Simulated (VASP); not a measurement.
# CdGeAs2 with RPBE + D3(BJ): from relaxation to properties

What structure and properties does RPBE + D3(BJ) give CdGeAs2, and how near are they to the measured ones? The steps: first try, relaxing cell and atoms (RPBE + D3(BJ)), second relaxation, single point with fields (RPBE + D3(BJ)), bands along the symmetry lines (RPBE + D3(BJ)), density of states (RPBE + D3(BJ)) and field gradients at the nuclei (RPBE + D3(BJ)). Left out of this account: 1 further run (dielectric: a response that the mesh can't converge at so small a gap). The start is a computed cell from the Materials Project.

Method: RPBE with D3(BJ); plane waves and PAW (Cd, As, Ge_d), in VASP 6.6.1.

**Measured values to reproduce.**

“Homogeneous limit of Cd(1-x)Mn(x)GeAs(2) alloy: electrical and magnetic properties” (2014, arxiv:1401.4037) reports for CdGeAs2, tetragonal chalcopyrite, by high-resolution XRD, Rietveld refinement (undoped vertical Bridgman crystal): lattice constant a (a of pure CdGeAs2) 5.9452 ± 0.0002 Å; lattice constant c (c of pure CdGeAs2) 11.2153 ± 0.0003 Å.

### Step 1. The structure

Before any relaxation, the start is as follows. The structure is tetragonal, space group I-42d (No. 122). Conventional cell: a = 5.978 Å, b = 5.978 Å, c = 11.329 Å, α = 90.00°, β = 90.00°, γ = 90.00°. Cd has 4 As at 2.65 Å nearest. Nearest to As lie 2 Ge at 2.45 Å and 2 Cd at 2.65 Å. Ge has 4 As at 2.45 Å nearest. Farther neighbours are not listed.

### Step 2. First try

This run is made with a changed input; what comes of it follows.

INCAR

```
SYSTEM = CdGeAs2
PREC = Accurate
ENCUT = 410
NELM = 50
ISMEAR = -1
SIGMA = 0.05
LREAL = .FALSE.
ALGO = Normal
GGA = RP
IVDW = 12
NBANDS = 44
LORBIT = 11
LWAVE = .FALSE.
LCHARG = .FALSE.
KPAR = 4
IBRION = 2
NSW = 30
ISIF = 3
EDIFFG = -0.01
EDIF = 1E-07
```

POSCAR

```
CdGeAs2
1.0
   -2.9888745628      2.9888745628      5.6642966801
    2.9888745628     -2.9888745628      5.6642966801
    2.9888745628      2.9888745628     -5.6642966801
Cd As Ge
2 4 2
Direct
    0.5000000000      0.5000000000      0.0000000000
    0.2500000000      0.7500000000      0.5000000000
    0.0962175700      0.1250000000      0.4712175700
    0.3750000000      0.9037824300      0.0287824300
    0.6537824300      0.6250000000      0.5287824300
    0.8750000000      0.3462175700      0.9712175700
    0.7500000000      0.2500000000      0.5000000000
    0.0000000000      0.0000000000      0.0000000000
```

KPOINTS

```
Automatic mesh
0
Gamma
5 5 5
0 0 0
```

PAW data sets: Cd, As and Ge_d (PBE family, release 64).

Run with:

```sh
$ mpirun -np 4 vasp_std
```

Log:

```text
[banner, memory and clock lines left out]
running    4 mpi-ranks, on    1 nodes
[...]
|                                                                             |
|               ----> ADVICE to this user running VASP <----                  |
|                                                                             |
|     You enforced a specific xc type in the INCAR file but a different       |
|     [... a line on the potential file left out ...]
|     I HOPE YOU KNOW WHAT YOU ARE DOING!                                     |
|                                                                             |

 LDA part: xc-table for (Slater+PW92), standard interpolation
 POSCAR, INCAR and KPOINTS ok, starting setup
[...]
entering main loop
       N       E                     dE             d eps       ncg     rms          rms(c)
DAV:   1     0.638559987876E+03    0.63856E+03   -0.29510E+04  1996   0.233E+03
DAV:   2     0.696539888354E+02   -0.56891E+03   -0.55211E+03  1592   0.721E+02
DAV:   3    -0.225545024071E+02   -0.92208E+02   -0.91011E+02  1804   0.166E+02
DAV:   4    -0.277196020036E+02   -0.51651E+01   -0.51453E+01  1892   0.458E+01
[...]
DAV:  10    -0.270663669414E+02   -0.27437E-03   -0.40375E-03  1672   0.528E-01    0.689E-02
DAV:  11    -0.270669070367E+02   -0.54010E-03   -0.15729E-03  1584   0.183E-01    0.403E-02
DAV:  12    -0.270668737821E+02    0.33255E-04   -0.20999E-04  1276   0.129E-01
   1 F= -.37963106E+02 E0= -.37962301E+02  d E =-.379631E+02
[... from here on, the cycles between the ionic steps are left out ...]
   2 F= -.38292246E+02 E0= -.38292233E+02  d E =-.329140E+00
   3 F= -.38354909E+02 E0= -.38354823E+02  d E =-.391803E+00
   4 F= -.38354870E+02 E0= -.38354776E+02  d E =-.391765E+00
   5 F= -.38359447E+02 E0= -.38359337E+02  d E =-.457626E-02
   6 F= -.38361087E+02 E0= -.38360958E+02  d E =-.621669E-02
   7 F= -.38361543E+02 E0= -.38361398E+02  d E =-.456041E-03
[...]
hard stop encountered!  aborting job ...
[...]
|     The electronic self-consistency was not achieved in the given           |
[...]
soft stop encountered!  aborting job ...
   8 F= -.38361542E+02 E0= -.38361397E+02  d E =-.288978E-03
 deleting file STOPCAR
```

Elapsed: 4.2 min, on 4 MPI ranks of Intel Xeon Platinum 8488C (Sapphire Rapids), shared host; peak memory 1.6 GiB.

The logs omit lines about the potential files and the build; timing stands in the text.

The run was stopped at its time limit, by a STOPCAR file.

By then 7 ionic steps had been finished.

The fault in the input: misspelt tag (EDIF = 1e-07). VASP ignores tags that it doesn't know, so the default applied; correct the spelling.

### Step 3. Relaxing cell and atoms (RPBE + D3(BJ))

Properties are meant for the cell that this level of theory prefers, so cell and atoms are relaxed first (ISIF = 3) until forces and stress are small; EDIFFG sets the threshold.

Changes to INCAR since step 2:

```diff
@@ -3,3 +3,4 @@
 ENCUT = 410
-NELM = 50
+EDIFF = 1E-06
+NELM = 100
 ISMEAR = -1
@@ -16,5 +17,4 @@
 IBRION = 2
-NSW = 30
+NSW = 60
 ISIF = 3
 EDIFFG = -0.01
-EDIF = 1E-07
```

POSCAR is that of step 2.

KPOINTS is that of step 2.

Run with:

```sh
$ mpirun -np 4 vasp_std
```

Log:

```text
[banner, memory and clock lines left out]
running    4 mpi-ranks, on    1 nodes
 distrk:  each k-point on    1 cores,    4 groups
 distr:  one band on    1 cores,    1 groups

 POSCAR found type information on POSCAR CdAsGe
 POSCAR found :  3 types and       8 ions
 [... a notice as in an earlier step ...]

 LDA part: xc-table for (Slater+PW92), standard interpolation
 POSCAR, INCAR and KPOINTS ok, starting setup
 FFT: planning ... GRIDC
 FFT: planning ... GRID_SOFT
 FFT: planning ... GRID
 WAVECAR not read
 entering main loop
       N       E                     dE             d eps       ncg     rms          rms(c)
[... 9 cycles as in an earlier step ...]
DAV:  10    -0.270663677408E+02   -0.27517E-03   -0.40455E-03  1816   0.528E-01    0.688E-02
DAV:  11    -0.270669076846E+02   -0.53994E-03   -0.15699E-03  1760   0.178E-01    0.405E-02
DAV:  12    -0.270668747342E+02    0.32950E-04   -0.21655E-04  1684   0.127E-01    0.218E-02
DAV:  13    -0.270668990739E+02   -0.24340E-04   -0.60528E-05  1712   0.446E-02    0.136E-02
DAV:  14    -0.270668969965E+02    0.20774E-05   -0.13673E-05  1768   0.360E-02    0.168E-03
DAV:  15    -0.270668974951E+02   -0.49863E-06   -0.37951E-06  1520   0.847E-03
   1 F= -.37963129E+02 E0= -.37962325E+02  d E =-.379631E+02
 curvature:   0.00 expect dE= 0.000E+00 dE for cont linesearch  0.000E+00
 trial: gam= 0.00000 g(F)=  0.471E-02 g(S)=  0.101E+01 ort = 0.000E+00 (trialstep = 0.100E+01)
 search vector abs. value=  0.101E+01
 bond charge predicted
       N       E                     dE             d eps       ncg     rms          rms(c)
DAV:   1    -0.382270525146E+02   -0.11160E+02   -0.20833E+02  1948   0.136E+02    0.228E+01
DAV:   2    -0.273330404365E+02    0.10894E+02   -0.31359E+01  1840   0.752E+01    0.861E+00
DAV:   3    -0.259135179171E+02    0.14195E+01   -0.47200E+00  1920   0.160E+01    0.508E+00
DAV:   4    -0.255908054840E+02    0.32271E+00   -0.52241E-01  1800   0.570E+00    0.162E+00
DAV:   5    -0.255488701445E+02    0.41935E-01   -0.83384E-02  1964   0.160E+00    0.917E-01
DAV:   6    -0.255459459796E+02    0.29242E-02   -0.27285E-02  1852   0.149E+00    0.419E-01
DAV:   7    -0.255456835481E+02    0.26243E-03   -0.72821E-03  1840   0.752E-01    0.854E-02
DAV:   8    -0.255455862576E+02    0.97291E-04   -0.49255E-04  1868   0.165E-01    0.436E-02
DAV:   9    -0.255455813022E+02    0.49554E-05   -0.89601E-05  1732   0.576E-02    0.210E-02
DAV:  10    -0.255455822134E+02   -0.91128E-06   -0.18120E-05  1672   0.337E-02    0.438E-03
DAV:  11    -0.255455822631E+02   -0.49647E-07   -0.41176E-06  1544   0.159E-02
   2 F= -.38290545E+02 E0= -.38290533E+02  d E =-.327416E+00
[...]
3 F= -.38354951E+02 E0= -.38354862E+02  d E =-.391822E+00
[...]
4 F= -.38359577E+02 E0= -.38359472E+02  d E =-.462581E-02
[...]
5 F= -.38361112E+02 E0= -.38360989E+02  d E =-.616069E-02
[...]
6 F= -.38361872E+02 E0= -.38361745E+02  d E =-.759783E-03
 ZBRENT: can't locate minimum, use default step
 trial-energy change:   -0.000760  1 .order   -0.000708   -0.000806   -0.000610
 step:   4.5380(harm=  4.6667)  dis= 0.00339  next Energy=   -38.362769 (dE=-0.166E-02)
 bond charge predicted
       N       E                     dE             d eps       ncg     rms          rms(c)
DAV:   1    -0.261637324710E+02   -0.14669E-01   -0.69941E-01  1700   0.479E+00    0.812E-01
DAV:   2    -0.261553096091E+02    0.84229E-02   -0.17631E-02  2044   0.114E+00    0.498E-01
DAV:   3    -0.261501541815E+02    0.51554E-02   -0.61076E-03  2204   0.614E-01    0.776E-02
DAV:   4    -0.261502180618E+02   -0.63880E-04   -0.91928E-04  1764   0.238E-01    0.507E-02
DAV:   5    -0.261502195658E+02   -0.15040E-05   -0.37980E-05  2140   0.460E-02    0.168E-02
DAV:   6    -0.261502201470E+02   -0.58119E-06   -0.25814E-06  1448   0.110E-02
   7 F= -.38362873E+02 E0= -.38362734E+02  d E =-.176113E-02
 curvature:  -2.59 expect dE=-0.765E-04 dE for cont linesearch -0.919E-05
 trial: gam=-0.02976 g(F)=  0.822E-06 g(S)=  0.288E-04 ort = 0.529E-04 (trialstep = 0.182E+01)
 search vector abs. value=  0.271E-04
 reached required accuracy - stopping structural energy minimisation
```

The job ended after 5.6 min (4 MPI ranks; peak memory 1.6 GiB).

OUTCAR, selected parts (step 3):

```text
ion  position               nearest neighbor table
   1  0.500  0.500  0.000-   5 2.65   4 2.65   6 2.65   3 2.65
   2  0.250  0.750  0.500-   4 2.65   3 2.65   5 2.65   6 2.65
   3  0.096  0.125  0.471-   7 2.45   8 2.45   1 2.65   2 2.65
   4  0.375  0.904  0.029-   7 2.45   8 2.45   1 2.65   2 2.65
   5  0.654  0.625  0.529-   8 2.45   7 2.45   2 2.65   1 2.65
   6  0.875  0.346  0.971-   7 2.45   8 2.45   2 2.65   1 2.65
   7  0.750  0.250  0.500-   4 2.45   3 2.45   5 2.45   6 2.45
   8  0.000  0.000  0.000-   5 2.45   4 2.45   3 2.45   6 2.45

  LATTYP: Found a body centered tetragonal cell.
 ALAT       =     5.9777491256
 C/A-ratio  =     1.8951269319

 Subroutine GETGRP returns: Found  8 space group operations
 (whereof  4 operations were pure point group operations)

The static configuration has the point symmetry S_4 .
 The point group associated with its full space group is D_2d.

 Found     18 irreducible k-points:

   k-points           NKPTS =     18   k-points in BZ     NKDIM =     18   number of bands    NBANDS=     44

   dimension x,y,z NGX =    48 NGY =   48 NGZ =   48
   dimension x,y,z NGXF=    96 NGYF=   96 NGZF=   96

   ENCUT  =  410.0 eV  30.13 Ry    5.49 a.u.  11.67 11.67 11.67*2*pi/ulx,y,z

   NELECT =      72.0000    total number of electrons

 k-points in reciprocal lattice and weights: Automatic mesh
   0.00000000  0.00000000  0.00000000       0.008
   0.20000000 -0.00000000  0.00000000       0.064
   0.40000000 -0.00000000  0.00000000       0.064
   0.20000000  0.20000000  0.00000000       0.064
   0.40000000  0.20000000  0.00000000       0.128
  -0.40000000  0.20000000  0.00000000       0.128
  -0.20000000  0.20000000  0.00000000       0.032
   0.40000000  0.40000000  0.00000000       0.064
  -0.40000000  0.40000000  0.00000000       0.032
[...]
-0.40000000  0.40000000  0.40000000       0.032
  -0.40000000 -0.40000000  0.40000000       0.016

 Edisp (eV)  -12.21281

 average (electrostatic) potential at core
       1 -37.9542       2 -37.9542       3 -50.6578       4 -50.6578       5 -50.6578
       6 -50.6578       7 -75.9189       8 -75.9189

 E-fermi :   4.2891

 k-point     1 :       0.0000    0.0000    0.0000
  band No.  band energies     occupation
    ...
     32       1.4621      2.00000
     33       1.4621      2.00000
     34       3.8074      1.99987
     35       3.8074      1.99987
     36       4.1301      1.92008
     37       4.4471      0.08142
     38       5.1407      0.00000
     39       5.6286      0.00000
     40       7.0390      0.00000
     41       7.0390      0.00000
    ...

 k-point     2 :       0.2000   -0.0000    0.0000
  band No.  band energies     occupation
    ...
     32       1.4911      2.00000
     33       1.7315      2.00000
     34       2.2518      2.00000
     35       3.3039      2.00000
     36       3.8138      1.99985
     37       5.6354      0.00000
     38       5.7990      0.00000
     39       6.2679      0.00000
     40       6.7336      0.00000
     41       7.0842      0.00000
    ...

 k-point     3 :       0.4000   -0.0000    0.0000
  band No.  band energies     occupation
    ...
     32       1.1543      2.00000
     33       1.5404      2.00000
     34       2.4137      2.00000
     35       2.5948      2.00000
     36       3.3531      2.00000
     37       6.0040      0.00000
     38       6.1993      0.00000
     39       6.7920      0.00000
     40       7.4991      0.00000
     41       7.5157      0.00000
    ...

 Edisp (eV)  -12.21265

  Total      -0.02863    -0.02863    -0.05596     0.00000    -0.00000     0.00000
  in kB      -0.25056    -0.25056    -0.48970     0.00000    -0.00000     0.00000
  external pressure =       -0.33 kB  Pullay stress =        0.00 kB

  energy-cutoff  :      410.00
  volume of cell :      183.09
      direct lattice vectors                 reciprocal lattice vectors
    -2.910255670  2.910255670  5.404350141     0.000000000  0.171806211  0.092518062
     2.910255670 -2.910255670  5.404350141     0.171806211  0.000000000  0.092518062
     2.910255670  2.910255670 -5.404350141     0.171806211  0.171806211  0.000000000

 POSITION                                       TOTAL-FORCE (eV/Angst)
 -----------------------------------------------------------------------------------
      0.00000      0.00000      5.40435         0.000000     -0.000000      0.000000
      2.91026      0.00000      2.70218         0.000000      0.000000     -0.000000
      1.45513      1.30379     -1.35109         0.000000     -0.002064      0.000000
      1.60646     -1.45513      6.75544         0.002064     -0.000000     -0.000000
      1.45513      1.60646      4.05326         0.000000      0.002064     -0.000000
      1.30379      4.36538      1.35109        -0.002064      0.000000      0.000000
      0.00000      2.91026      2.70218         0.000000      0.000000      0.000000
      0.00000      0.00000     -0.00000         0.000000     -0.000000      0.000000
 -----------------------------------------------------------------------------------
    total drift:                               -0.000003     -0.000003      0.000003

  FREE ENERGIE OF THE ION-ELECTRON SYSTEM (eV)
  ---------------------------------------------------
  free  energy   TOTEN  =       -38.3628728878 eV

  energy  without entropy=      -38.3625959732  energy(sigma->0) =      -38.36273443

 reached required accuracy - stopping structural energy minimisation

 total charge
# of ion       s       p       d       tot
------------------------------------------
    1        0.507   0.420   9.514  10.441
    2        0.507   0.420   9.514  10.441
    3        1.217   1.606   0.040   2.863
    4        1.217   1.606   0.040   2.863
    5        1.217   1.606   0.040   2.863
    6        1.217   1.606   0.040   2.863
    7        1.122   1.249  10.082  12.453
    8        1.122   1.249  10.082  12.453
--------------------------------------------------
tot          8.127   9.759  39.351  57.238

[... 3 further parts left out ...]
```

CONTCAR:

```
CdGeAs2
   1.00000000000000
    -2.9102556697123787    2.9102556697123787    5.4043501414968773
     2.9102556697123787   -2.9102556697123787    5.4043501414968773
     2.9102556697123787    2.9102556697123787   -5.4043501414968773
  Cd              As              Ge
     2     4     2
Direct
     0.5000000000000000    0.5000000000000000    0.0000000000000000
     0.2500000000000000    0.7500000000000000    0.5000000000000000
     0.0989998284019832    0.1250000000000000    0.4739998284019831
     0.3750000000000000    0.9010001715980168    0.0260001715980168
     0.6510001715980168    0.6250000000000000    0.5260001715980168
     0.8750000000000000    0.3489998284019831    0.9739998284019832
     0.7500000000000000    0.2500000000000000    0.5000000000000000
     0.0000000000000000    0.0000000000000000    0.0000000000000000
```

The gap is read on the k-mesh alone, so it is an upper bound where the band edges lie off the mesh. The PAW data sets were made with PBE, which is usual practice but a small mismatch for other functionals. After so large a change of volume the plane waves of the start cell no longer fit, so the final stress carries a basis-set error. The run keeps the 8 symmetry operations of its start, so it cannot find a distortion of lower symmetry.

Relaxation path:

```
step  energy less that of the first step (eV)  largest force (eV/Å)  pressure (GPa)  volume (Å³)
   1                                   0.0000                0.1562           -5.90       202.41
   2                                  -0.3274                0.1515            3.18       176.31
   3                                  -0.3918                0.1552            0.04       183.16
   4                                  -0.3964                0.0614            0.01       183.12
   5                                  -0.3980                0.0327            0.00       183.09
   6                                  -0.3987                0.0250            0.01       183.09
   7                                  -0.3997                0.0021           -0.03       183.09
```

```
conventional cell, symmetrised  before   after  change
                         a (Å)   5.978   5.821  -2.6 %
                         b (Å)   5.978   5.821  -2.6 %
                         c (Å)  11.329  10.809  -4.6 %
              volume (Å³/atom)   25.30   22.89  -9.5 %
```

The atoms that moved most (Å, as changes of fractional coordinates times the final cell):

```
atom      dx      dy     dz  length
 As5   0.000  -0.016  0.000   0.016
 As6   0.016   0.000  0.000   0.016
 As4  -0.016   0.000  0.000   0.016
 As3   0.000   0.016  0.000   0.016
```

The relaxed structure:

```xyz
8
Lattice="-2.9103 2.9103 5.4044 2.9103 -2.9103 5.4044 2.9103 2.9103 -5.4044" Properties=species:S:1:pos:R:3 pbc="T T T"
Cd    0.0000    0.0000    5.4044
Cd    2.9103    0.0000    2.7022
As    1.4551    1.3038   -1.3511
As    1.6065   -1.4551    6.7554
As    1.4551    1.6065    4.0533
As    1.3038    4.3654    1.3511
Ge    0.0000    2.9103    2.7022
Ge    0.0000    0.0000    0.0000
```

Numbers from this step:

```yaml
electrons: 72
bands: 44
irreducible_k_points: 18
symmetry_operations: 8
free_energy_toten: -38.36 eV
energy_at_zero_smearing: -38.36 eV
fermi_energy: 4.289 eV
pressure: -0.03303 GPa
metallic: no
valence_top_at_k: 0, 0, 0
conduction_bottom_at_k: 0, 0, 0
least_direct_gap_at_k: 0, 0, 0
scf_cycles_over_all_ionic_steps: 59
gap_on_the_k_mesh: 0.3170 eV
least_direct_gap_on_the_k_mesh: 0.3170 eV
```

It ends with a largest force of 0.002 eV/Å and a pressure of -0.03 GPa.

[end of part 1 of 4]

[Lines on the potential files, build, host, timing and source positions are cut from VASP's logs without a mark.]

[Logs are printed without paths, hosts, clocks, repeated set-up lines and the standing remarks that a program may print on its own settings, such as how far it seeks lower states.]

[Hosts, paths, dates, database ids (printed as entryN), source tags and the programs' standing remarks are cut or masked in the printed files.]

[A measured line is paired with the nearest computed mode of its activity, which favours agreement.]

[In band tables of VASP the shares of atoms and orbitals are scaled to a sum of 1 inside the atoms' spheres.]
